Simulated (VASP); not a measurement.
# YCr (Fm-3m) in VASP: single point with PBEsol

Aim: the single point of YCr with PBEsol.

Everything below comes from runs of VASP 6.6.1. Logs are shortened: lines on timing, memory, paths and dates and some standing lists are left out, and cuts for length are marked.

## (1) The cell of the first run

It takes space group Fm-3m (No. 225, cubic). The conventional cell has a = 6.172 Å, b = 6.172 Å, c = 6.172 Å, α = 90.00°, β = 90.00°, γ = 90.00°. Within 4.1 Å of Y (site symmetry m-3m) lie 6 Cr at 3.09 Å. Cr (site symmetry m-3m) has 6 Y at 3.09 Å within 4.1 Å.

## (2) Single point, PBEsol, collinear spin, ferromagnetic start (Zn replaced by Cr, lengths x 1.033, strained)

Input file INCAR:

```
  ALGO = Normal
  EDIFF = 1E-7
  ENCUT = 520
  GGA = PS
  ISIF = 2
  ISMEAR = 0
  ISPIN = 2
  LASPH = True
  LCHARG = True
  LELF = True
  LMAXMIX = 4
  LORBIT = 11
  LREAL = False
  LVHAR = True
  LWAVE = False
  MAGMOM = 0 3
  NBANDS = 22
  NELM = 150
  PREC = Accurate
  SIGMA = 0.1
```

Input file KPOINTS:

```
k-points
0
Gamma
  6 6 6
```

Input file POSCAR:

```
YCr
1.0
    0.0000000000      3.0861074290      3.0861074290
    3.0861074290      0.0000000000      3.0861074290
    3.0861074290      3.0861074290      0.0000000000
Y Cr
1 1
Direct
    0.0000000000      0.0000000000      0.0000000000
    0.5000000000      0.5000000000      0.5000000000
```

Potentials or basis: VASP PAW PBE potentials, release 64 (Y_sv, Cr_pv).

The run is started by

```
$ cat potpaw_PBE.64/Y_sv/POTCAR potpaw_PBE.64/Cr_pv/POTCAR > POTCAR
$ mpirun -np 1 vasp_std > vasp.out
```

OUTCAR:

```text
EDIFF = 1E-7
   ENCUT = 520
   GGA = PS
   ISIF = 2
   ISMEAR = 0
   ISPIN = 2
   LASPH = True
   LORBIT = 11
   LREAL = False
   NELM = 150
   PREC = Accurate

 ion  position               nearest neighbor table
   1  0.000  0.000  0.000-   2 3.09   2 3.09   2 3.09   2 3.09   2 3.09   2 3.09
   2  0.500  0.500  0.500-   1 3.09   1 3.09   1 3.09   1 3.09   1 3.09   1 3.09

  LATTYP: Found a face centered cubic cell.
 ALAT       =     6.1722148580

  Lattice vectors:

 A1 = (   0.0000000000,   3.0861074290,   3.0861074290)
 A2 = (   3.0861074290,   0.0000000000,   3.0861074290)
 A3 = (   3.0861074290,   3.0861074290,   0.0000000000)

Analysis of symmetry for initial positions (statically):
=====================================================================
 Subroutine PRICEL returns:
 Original cell was already a primitive cell.

 Routine SETGRP: Setting up the symmetry group for a
 face centered cubic supercell.

 Subroutine GETGRP returns: Found 48 space group operations
 (whereof 48 operations were pure point group operations)
 out of a pool of 48 trial point group operations.

The static configuration has the point symmetry O_h .

Analysis of symmetry for dynamics (positions and initial velocities):
=====================================================================
 Subroutine PRICEL returns:
 Original cell was already a primitive cell.

 Routine SETGRP: Setting up the symmetry group for a
 face centered cubic supercell.

 Subroutine GETGRP returns: Found 48 space group operations
 (whereof 48 operations were pure point group operations)
 out of a pool of 48 trial point group operations.

The dynamic configuration has the point symmetry O_h .

Analysis of structural, dynamic, and magnetic symmetry:
=====================================================================
 Subroutine PRICEL returns:
 Original cell was already a primitive cell.

 Routine SETGRP: Setting up the symmetry group for a
 face centered cubic supercell.

 Subroutine GETGRP returns: Found 48 space group operations
 (whereof 48 operations were pure point group operations)
 out of a pool of 48 trial point group operations.

The overall configuration has the point symmetry O_h .

 Subroutine INISYM returns: Found 48 space group operations
 (whereof 48 operations are pure point group operations),
 and found     1 'primitive' translations

[... 106 lines left out ...]
  volume/ion in A,a.u.               =      29.39       198.35
  Fermi-wavevector in a.u.,A,eV,Ry     =   1.197374  2.262708 19.506726  1.433704
  Thomas-Fermi vector in A             =   2.333290
   LORBIT       =     11    0 simple, 1 ext, 2 COOP (PROOUT), +10 PAW based schemes
   GGA     = PS    functional components
   LHFCALC =     F    Hartree Fock is set to
   AEXX    =    0.0000 exact exchange contribution
   IVDW    =     0    specifies the selected vdW correction
   LEPSILON=     F    determine dielectric tensor
   LRPA    =     F    only Hartree local field effects (RPA)
 spin polarized calculation
 Gauss-broadening in eV      SIGMA  =   0.10
  energy-cutoff  :      520.00
  volume of cell :       58.78
 maximum number of plane-waves:      1596
   NGX = 17   NGY = 17   NGZ = 17

 number of electron      22.9999998 magnetization       4.3479860

 Free energy of the ion-electron system (eV)
  ---------------------------------------------------
  ext. energy  EPLUGINS =         0.00000000
  ---------------------------------------------------
  free energy    TOTEN  =       -14.83400971 eV

  energy without entropy =      -14.82957732  energy(sigma->0) =      -14.83179351

 E-fermi :   3.1069     XC(G=0):  -9.4825

 val. band max:        3.0505907886   @ k =   0.5000   0.5000   0.0000
 cond. band min:       3.1757108048   @ k =   0.0000   0.0000   0.0000
 fundamental gap:      0.1251200162
 Fermi energy:         3.1069238753

 spin component 1

 k-point     1 :       0.0000    0.0000    0.0000
  band No.  band energies     occupation
      1     -40.7784      1.00000
      2     -40.7784      1.00000
      3     -40.7784      1.00000
      4     -39.8738      1.00000
      5     -19.8238      1.00000
      6     -19.8238      1.00000
[... 389 lines left out ...]
     21       8.9150      0.00000
     22       9.0991      0.00000
 Fermi energy:         3.1069238753

 spin component 2

 k-point     1 :       0.0000    0.0000    0.0000
  band No.  band energies     occupation
      1     -39.8392      1.00000
      2     -37.1086      1.00000
      3     -37.1086      1.00000
      4     -37.1086      1.00000
      5     -19.7787      1.00000
      6     -19.7787      1.00000
[... 389 lines left out ...]
     21       9.8232      0.00000
     22      13.9081      0.00000

------------------------ aborting loop because EDIFF is reached ----------------------------------------

  FORCE on cell =-STRESS in cart. coord.  units (eV):
  Direction    XX          YY          ZZ          XY          YZ          ZX
  --------------------------------------------------------------------------------------
  -------------------------------------------------------------------------------------
  Total       -2.1543038     -2.1543038     -2.1543038      0.0000000      0.0000000      0.0000000
  in kB      -58.7157228    -58.7157228    -58.7157228      0.0000000      0.0000000      0.0000000
  external PRESSURE =     -58.7157228 kB  Pullay stress =       0.0000000 kB

 VOLUME and BASIS-vectors are now :
 -----------------------------------------------------------------------------
  energy-cutoff  :      520.00
  volume of cell :       58.78
      direct lattice vectors                 reciprocal lattice vectors
     0.000000000  3.086107429  3.086107429    -0.162016395  0.162016395  0.162016395
     3.086107429  0.000000000  3.086107429     0.162016395 -0.162016395  0.162016395
     3.086107429  3.086107429  0.000000000     0.162016395  0.162016395 -0.162016395

 POSITION                                       TOTAL-FORCE (eV/Angst)
 -----------------------------------------------------------------------------------
      0.00000      0.00000      0.00000         0.000000     -0.000000      0.000000
      3.08611      3.08611      3.08611         0.000000      0.000000     -0.000000
 -----------------------------------------------------------------------------------
    total drift:                                0.000000     -0.000000      0.000000

  FREE ENERGIE OF THE ION-ELECTRON SYSTEM (eV)
  ---------------------------------------------------
  free  energy   TOTEN  =       -14.8340097134 eV

  energy  without entropy=      -14.8295773156  energy(sigma->0) =      -14.83179351

 total charge

# of ion       s       p       d       f       tot
--------------------------------------------------
    1        2.235   6.228   0.847   0.015   9.325
    2        0.373   6.091   4.090   0.000  10.555
--------------------------------------------------
tot          2.609  12.319   4.938   0.015  19.880

 magnetization (x)

# of ion       s       p       d       f       tot
--------------------------------------------------
    1        0.017   0.031   0.068   0.011   0.127
    2        0.071   0.029   3.689   0.000   3.789
--------------------------------------------------
tot          0.088   0.060   3.757   0.011   3.916
```

Run time: 1.9 min. Hardware: 1 thread of Intel Xeon 8259CL, shared host; peak memory 0.23 GiB.

Results:

```yaml
Free_energy: -14.8340 eV
Pressure: -5.9 GPa
Net_moment: 4.35 μB per cell
Site_moments: Y +0.13; Cr +3.79 μB
Valence_electrons_inside_the_program's_atomic_spheres: Y 9.32; Cr 10.55
```

Caveat: the cell differs from its parent crystal (Zn replaced by Cr, lengths x 1.033, strained); the cell stands under tension; the PAW data sets were made with another functional, which shifts forces and pressure a little.
